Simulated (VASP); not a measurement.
# ZrCu (P4/mmm) in VASP: a series of runs, part 2 of 2

VASP 6.6.1. The steps go on from the part before.

### 3 Single point, PBEsol

This run uses another cell than the first one, of 17.55 Å³/atom, 1.010 times its volume.

File INCAR:

```
SYSTEM = ZrCu
PREC = Accurate ; ENCUT = 520
EDIFF = 1E-6 ; ISMEAR = -1
SIGMA = 0.1 ; LREAL = .False.
LASPH = .True. ; NELM = 80
ALGO = Normal ; ISIF = 2
LWAVE = .False. ; LCHARG = .True.
GGA = PS ; LELF = .True.
LVHAR = .True. ; NBANDS = 18
```

File KPOINTS:

```
regular mesh
0
Gamma
  11 11 11
  0 0 0
```

File POSCAR:

```
ZrCu
1.0
    3.2526600000      0.0000000000      0.0000000000
    0.0000000000      3.2526600000      0.0000000000
    0.0000000000      0.0000000000      3.3177132000
Zr Cu
1 1
Direct
    0.5000000000      0.5000000000      0.5000000000
    0.0000000000      0.0000000000      0.0000000000
```

Potentials or basis: VASP PAW PBE potentials, release 64 (Zr_sv, Cu).

The run is started by

```
cat potpaw_PBE.64/Zr_sv/POTCAR potpaw_PBE.64/Cu/POTCAR > POTCAR
mpirun -np 1 vasp_std > vasp.out
```

OUTCAR:

```text
SYSTEM = ZrCu
   PREC = Accurate
   ENCUT = 520
   EDIFF = 1E-6
   ISMEAR = -1
   LREAL = .False.
   LASPH = .True.
   NELM = 80
   ISIF = 2
   GGA = PS

 ion  position               nearest neighbor table
   1  0.500  0.500  0.500-   2 2.84   2 2.84   2 2.84   2 2.84   2 2.84   2 2.84   2 2.84   2 2.84

   2  0.000  0.000  0.000-   1 2.84   1 2.84   1 2.84   1 2.84   1 2.84   1 2.84   1 2.84   1 2.84

  LATTYP: Found a simple tetragonal cell.
 ALAT       =     3.2526600000
 C/A-ratio  =     1.0200000000

  Lattice vectors:

 A1 = (   3.2526600000,   0.0000000000,   0.0000000000)
 A2 = (   0.0000000000,   3.2526600000,   0.0000000000)
 A3 = (   0.0000000000,   0.0000000000,   3.3177132000)

Analysis of symmetry for initial positions (statically):
=====================================================================
 Subroutine PRICEL returns:
 Original cell was already a primitive cell.

 Routine SETGRP: Setting up the symmetry group for a
 simple tetragonal supercell.

 Subroutine GETGRP returns: Found 16 space group operations
 (whereof 16 operations were pure point group operations)
 out of a pool of 16 trial point group operations.

The static configuration has the point symmetry D_4h.

Analysis of symmetry for dynamics (positions and initial velocities):
=====================================================================
 Subroutine PRICEL returns:
 Original cell was already a primitive cell.

 Routine SETGRP: Setting up the symmetry group for a
 simple tetragonal supercell.

 Subroutine GETGRP returns: Found 16 space group operations
 (whereof 16 operations were pure point group operations)
 out of a pool of 16 trial point group operations.

The dynamic configuration has the point symmetry D_4h.

 Subroutine INISYM returns: Found 16 space group operations
 (whereof 16 operations are pure point group operations),
 and found     1 'primitive' translations

----------------------------------------------------------------------------------------

                                     Primitive cell

  volume of cell :      35.1007

  direct lattice vectors                    reciprocal lattice vectors
     3.252660000  0.000000000  0.000000000     0.307440679  0.000000000  0.000000000
     0.000000000  3.252660000  0.000000000     0.000000000  0.307440679  0.000000000
     0.000000000  0.000000000  3.317713200     0.000000000  0.000000000  0.301412431

  length of vectors
     3.252660000  3.252660000  3.317713200     0.307440679  0.307440679  0.301412431

  position of ions in fractional coordinates (direct lattice)
     0.500000000  0.500000000  0.500000000
     0.000000000  0.000000000  0.000000000

  ion indices of the primitive-cell ions
   primitive index   ion index
                 1           1
                 2           2

----------------------------------------------------------------------------------------

 KPOINTS: regular mesh

Automatic generation of k-mesh.
 Grid dimensions read from file:
 generate k-points for:   11   11   11

 Generating k-lattice:

  Cartesian coordinates                     Fractional coordinates (reciprocal lattice)
     0.027949153  0.000000000  0.000000000     0.090909091  0.000000000  0.000000000
     0.000000000  0.027949153  0.000000000     0.000000000  0.090909091  0.000000000
     0.000000000  0.000000000  0.027401130     0.000000000  0.000000000  0.090909091

  Length of vectors
     0.027949153  0.027949153  0.027401130

  Shift w.r.t. Gamma in fractional coordinates (k-lattice)
     0.000000000  0.000000000  0.000000000

 Subroutine IBZKPT returns following result:
 ===========================================

 Found    126 irreducible k-points:

 Following reciprocal coordinates:
            Coordinates               Weight
  0.000000  0.000000  0.000000      1.000000
  0.090909  0.000000  0.000000      4.000000
  0.181818  0.000000  0.000000      4.000000
  0.272727  0.000000  0.000000      4.000000
  0.363636  0.000000  0.000000      4.000000
  0.454545  0.000000  0.000000      4.000000
[... 16 lines left out ...]
  0.090909  0.000000  0.090909      8.000000
  0.181818  0.000000  0.090909      8.000000
 [... further k-points ...]
   k-points           NKPTS =    126   k-points in BZ     NKDIM =    126   number of bands    NBANDS=     18
   number of dos      NEDOS =    301   number of ions     NIONS =      2
   total plane-waves  NPLWV =  16128
   dimension x,y,z NGX =    24 NGY =   24 NGZ =   28
   dimension x,y,z NGXF=    48 NGYF=   48 NGZF=   56
   ions per type =               1   1
   NGX,Y,Z   is equivalent  to a cutoff of  12.27, 12.27, 14.03 a.u.
   NGXF,Y,Z  is equivalent  to a cutoff of  24.53, 24.53, 28.06 a.u.
 SYSTEM =  ZrCu
   PREC   = accura    normal or accurate (medium, high low for compatibility)
   ISTART =      0    job   : 0-new  1-cont  2-samecut
   ICHARG =      2    charge: 1-file 2-atom 10-const
   ISPIN  =      1    spin polarized calculation?
   LNONCOLLINEAR =      F non collinear calculations
   LSORBIT =      F    spin-orbit coupling
   LASPH  =      T    aspherical Exc in radial PAW
   ENCUT  =  520.0 eV  38.22 Ry    6.18 a.u.   6.05  6.05  6.17*2*pi/ulx,y,z
   NELM   =     80;   NELMIN=  2; NELMDL= -5     # of ELM steps
   EDIFF  = 0.1E-05   stopping-criterion for ELM
   LREAL  =      F    real-space projection
   EDIFFG = 0.1E-04   stopping-criterion for IOM
   NSW    =      0    number of steps for IOM
   IBRION =     -1    ionic relax: 0-MD 1-quasi-New 2-CG
   NFREE  =      0    steps in history (QN), initial steepest desc. (CG)
   ISIF   =      2    stress and relaxation
   ISYM   =      2    0-nonsym 1-usesym 2-fastsym
   POTIM  = 0.5000    time-step for ionic-motion
   TEBEG  =    0.0;   TEEND  =   0.0 temperature during run
   PSTRESS=    0.0 pullay stress
   NELECT =      23.0000    total number of electrons
   NUPDOWN=      -1.0000    fix difference up-down
   EMIN   =  10.00;   EMAX   =-10.00  energy-range for DOS
   EFERMI =   0.00;   METHOD = LEGACY
   ISMEAR =    -1;   SIGMA  =   0.10  broadening in eV -4-tet -1-fermi 0-gaus
   EFERMI_NEDOS =   21; number of points for ismear=-14 and -15
   IALGO  =     38    algorithm
   IMIX   =      4    mixing-type and parameters
     AMIX     =   0.40;   BMIX     =  1.00
     AMIX_MAG =   1.60;   BMIX_MAG =  1.00
  volume/ion in A,a.u.               =      17.55       118.44
  Fermi-wavevector in a.u.,A,eV,Ry     =   1.421932  2.687061 27.509478  2.021890
  Thomas-Fermi vector in A             =   2.542689
   LORBIT       =      0    0 simple, 1 ext, 2 COOP (PROOUT), +10 PAW based schemes
   GGA     = PS    functional components
   LHFCALC =     F    Hartree Fock is set to
   AEXX    =    0.0000 exact exchange contribution
   IVDW    =     0    specifies the selected vdW correction
   LEPSILON=     F    determine dielectric tensor
   LRPA    =     F    only Hartree local field effects (RPA)
 non-spin polarized calculation
  energy-cutoff  :      520.00
  volume of cell :       35.10
 maximum number of plane-waves:       958
   NGX = 13   NGY = 13   NGZ = 13

 number of electron      22.9999988 magnetization

 Free energy of the ion-electron system (eV)
  ---------------------------------------------------
  ext. energy  EPLUGINS =         0.00000000
  ---------------------------------------------------
  free energy    TOTEN  =       -13.62787808 eV

  energy without entropy =      -13.54323139  energy(sigma->0) =      -13.58555473

 E-fermi :   8.3802     XC(G=0): -11.7970

 val. band max:        8.3745274423   @ k =   0.1818   0.0909   0.0909
 cond. band min:       8.4004374521   @ k =   0.3636   0.1818   0.0000
 fundamental gap:      0.0259100098
 Fermi energy:         8.3801602213

 k-point     1 :       0.0000    0.0000    0.0000
  band No.  band energies     occupation
      1     -40.3900      2.00000
      2     -18.2670      2.00000
      3     -18.2182      2.00000
      4     -18.2182      2.00000
      5       1.2254      2.00000
      6       4.3181      2.00000
[... 10 lines left out ...]
     17      15.3400      0.00000
     18      15.3400      0.00000

 k-point     2 :       0.0909    0.0000    0.0000
  band No.  band energies     occupation
      1     -40.3867      2.00000
      2     -18.2637      2.00000
      3     -18.2579      2.00000
      4     -18.2149      2.00000
      5       1.3782      2.00000
      6       4.3663      2.00000
[... 10 lines left out ...]
     17      15.4415      0.00000
     18      15.8858      0.00000
[... 442 lines left out ...]
 k-point    24 :       0.1818    0.0000    0.0909
  band No.  band energies     occupation
      1     -40.3755      2.00000
      2     -18.3600      2.00000
      3     -18.2872      2.00000
      4     -18.2036      2.00000
      5       1.9530      2.00000
      6       4.5344      2.00000
[... 10 lines left out ...]
     17      16.1262      0.00000
     18      17.3691      0.00000

 [... further k-points ...]
[... 5 lines left out ...]
  --------------------------------------------------------------------------------------
  -------------------------------------------------------------------------------------
  Total       -1.0506018     -1.0506018     -1.1720488      0.0000000      0.0000000      0.0000000
  in kB      -47.9548518    -47.9548518    -53.4983139      0.0000000      0.0000000      0.0000000
  external PRESSURE =     -49.8026725 kB  Pullay stress =       0.0000000 kB

 VOLUME and BASIS-vectors are now :
 -----------------------------------------------------------------------------
  energy-cutoff  :      520.00
  volume of cell :       35.10
      direct lattice vectors                 reciprocal lattice vectors
     3.252660000  0.000000000  0.000000000     0.307440679  0.000000000  0.000000000
     0.000000000  3.252660000  0.000000000     0.000000000  0.307440679  0.000000000
     0.000000000  0.000000000  3.317713200     0.000000000  0.000000000  0.301412431

 POSITION                                       TOTAL-FORCE (eV/Angst)
 -----------------------------------------------------------------------------------
      1.62633      1.62633      1.65886         0.000000      0.000000      0.000000
      0.00000      0.00000      0.00000         0.000000      0.000000      0.000000
 -----------------------------------------------------------------------------------
    total drift:                                0.000000      0.000000     -0.000000

  FREE ENERGIE OF THE ION-ELECTRON SYSTEM (eV)
  ---------------------------------------------------
  free  energy   TOTEN  =       -13.6278780767 eV

  energy  without entropy=      -13.5432313902  energy(sigma->0) =      -13.58555473
```

OSZICAR:

```text
N       E                     dE             d eps       ncg     rms          rms(c)
DAV:   1     0.189124187549E+03    0.18912E+03   -0.11647E+04  4648   0.163E+03
DAV:   2    -0.189642882805E+01   -0.19102E+03   -0.18466E+03  4736   0.367E+02
DAV:   3    -0.152492486850E+02   -0.13353E+02   -0.13028E+02  7734   0.969E+01
DAV:   4    -0.157146343525E+02   -0.46539E+00   -0.46065E+00  6128   0.142E+01
DAV:   5    -0.157410966906E+02   -0.26462E-01   -0.26442E-01  6558   0.269E+00    0.176E+01
DAV:   6    -0.172806810598E+02   -0.15396E+01   -0.47863E+01  4810   0.151E+02    0.112E+01
DAV:   7    -0.137349644002E+02    0.35457E+01   -0.94548E+00  4990   0.542E+01    0.318E+00
DAV:   8    -0.138469278957E+02   -0.11196E+00   -0.21221E+00  6670   0.282E+01    0.421E+00
DAV:   9    -0.136266324268E+02    0.22030E+00   -0.10973E+00  5834   0.220E+01    0.628E-01
DAV:  10    -0.136300790848E+02   -0.34467E-02   -0.41572E-02  5048   0.207E+00    0.475E-01
DAV:  11    -0.136279211189E+02    0.21580E-02   -0.52590E-03  6690   0.134E+00    0.115E-01
DAV:  12    -0.136278819539E+02    0.39165E-04   -0.62269E-04  7128   0.247E-01    0.336E-02
DAV:  13    -0.136278801311E+02    0.18228E-05   -0.33269E-05  6014   0.666E-02    0.147E-02
DAV:  14    -0.136278784729E+02    0.16582E-05   -0.28017E-06  3920   0.379E-02    0.904E-03
DAV:  15    -0.136278780767E+02    0.39625E-06   -0.11366E-06  2774   0.209E-02
   1 F= -.13627878E+02 E0= -.13585555E+02  d E =-.846467E-01
```

stdout:

```text
POSCAR found type information on POSCAR ZrCu
 POSCAR found :  2 types and       2 ions
 scaLAPACK will be used
 -----------------------------------------------------------------------------
|                                                                             |
|                                                                             |
|     You enforced a specific xc type in the INCAR file but a different       |
|     I HOPE YOU KNOW WHAT YOU ARE DOING!                                     |
|                                                                             |
 -----------------------------------------------------------------------------

 LDA part: xc-table for (Slater+PW92), standard interpolation
 POSCAR, INCAR and KPOINTS ok, starting setup
 FFT: planning ... GRIDC
 FFT: planning ... GRID_SOFT
 FFT: planning ... GRID
 WAVECAR not read
 entering main loop
```

Run time: 50 s. Hardware: 1 thread of Intel Xeon 6975P-C, shared host; peak memory 0.21 GiB.

What came out:

```
Free energy : -13.6279 eV
Pressure    : -5.0 GPa
```

Stress tensor (GPa, compression positive):
```
-4.80  0.00  0.00
 0.00 -4.80  0.00
 0.00  0.00 -5.35
```

Caveat: the PAW data sets were made with another functional, which shifts forces and pressure a little.

### 4 Single point, PBEsol

This run uses another cell than the first one, of 17.72 Å³/atom, 1.020 times its volume.

File INCAR:

```
PREC     = Accurate       # precision mode
ENCUT    = 520            # plane-wave cutoff, eV
EDIFF    = 1E-6           # SCF threshold, eV
ISMEAR   = -1             # smearing method
SIGMA    = 0.1            # smearing width, eV
LREAL    = F              # projectors in reciprocal space
LASPH    = T              # aspherical terms in the spheres
NELM     = 60             # most SCF steps
ALGO     = Normal         # electronic algorithm
ISIF     = 2              # what is computed and relaxed
LWAVE    = F              # write WAVECAR
LCHARG   = T              # write CHGCAR
GGA      = PS             # functional
LELF     = T              # ELF
LVHAR    = T            
NBANDS   = 18             # bands
```

File KPOINTS:

```
Automatic mesh
0
Gamma
  11 11 11
```

POSCAR: that of step 3 with these lines changed.

```diff
@@ -4,3 +4,3 @@
     0.0000000000      3.2526600000      0.0000000000
-    0.0000000000      0.0000000000      3.3177132000
+    0.0000000000      0.0000000000      3.3502398000
 Zr Cu
```

The run is started by

```
cat potpaw_PBE.64/Zr_sv/POTCAR potpaw_PBE.64/Cu/POTCAR > POTCAR
mpirun -np 1 vasp_std > vasp.out
```

Run time: 59 s. Hardware: 1 thread of Intel Xeon 6975P-C, shared host; peak memory 0.21 GiB.

It converged, with:

* Free energy: -13.6151 eV
* Pressure: -6.0 GPa

Stress tensor (GPa, compression positive):
```
-5.76  0.00  0.00
 0.00 -5.76  0.00
 0.00  0.00 -6.59
```

Levels at points of the mesh, in eV from the Fermi level:
```csv
k point,band 10,band 11,band 12,band 13,band 14,band 15
"(0.00, 0.00, 0.00)",-2.94,-0.16,-0.05,3.81,3.81,3.96
```

Caveat: the PAW data sets were made with another functional, which shifts forces and pressure a little.

### 5 Overview

| cell | gap on the mesh (eV) | pressure (GPa) |
| --- | --- | --- |
| a = 3.253, b = 3.253, c = 3.285 Å, 2 atoms | none | -3.9 |
| a = 3.253, b = 3.253, c = 3.318 Å, 2 atoms | none | -5.0 |
| a = 3.253, b = 3.253, c = 3.350 Å, 2 atoms | none | -6.0 |

Alike in all rows: task single point; level PBEsol; potentials or basis VASP PAW PBE potentials, release 64 (Zr_sv, Cu); no spin polarisation; k mesh 11 × 11 × 11; cutoff (eV) 520; smearing fermi-dirac 0.1 eV.

Caveats: the PAW data sets were made with another functional, which shifts forces and pressure a little.

Absolute energies hang on the potentials; compare differences alone.
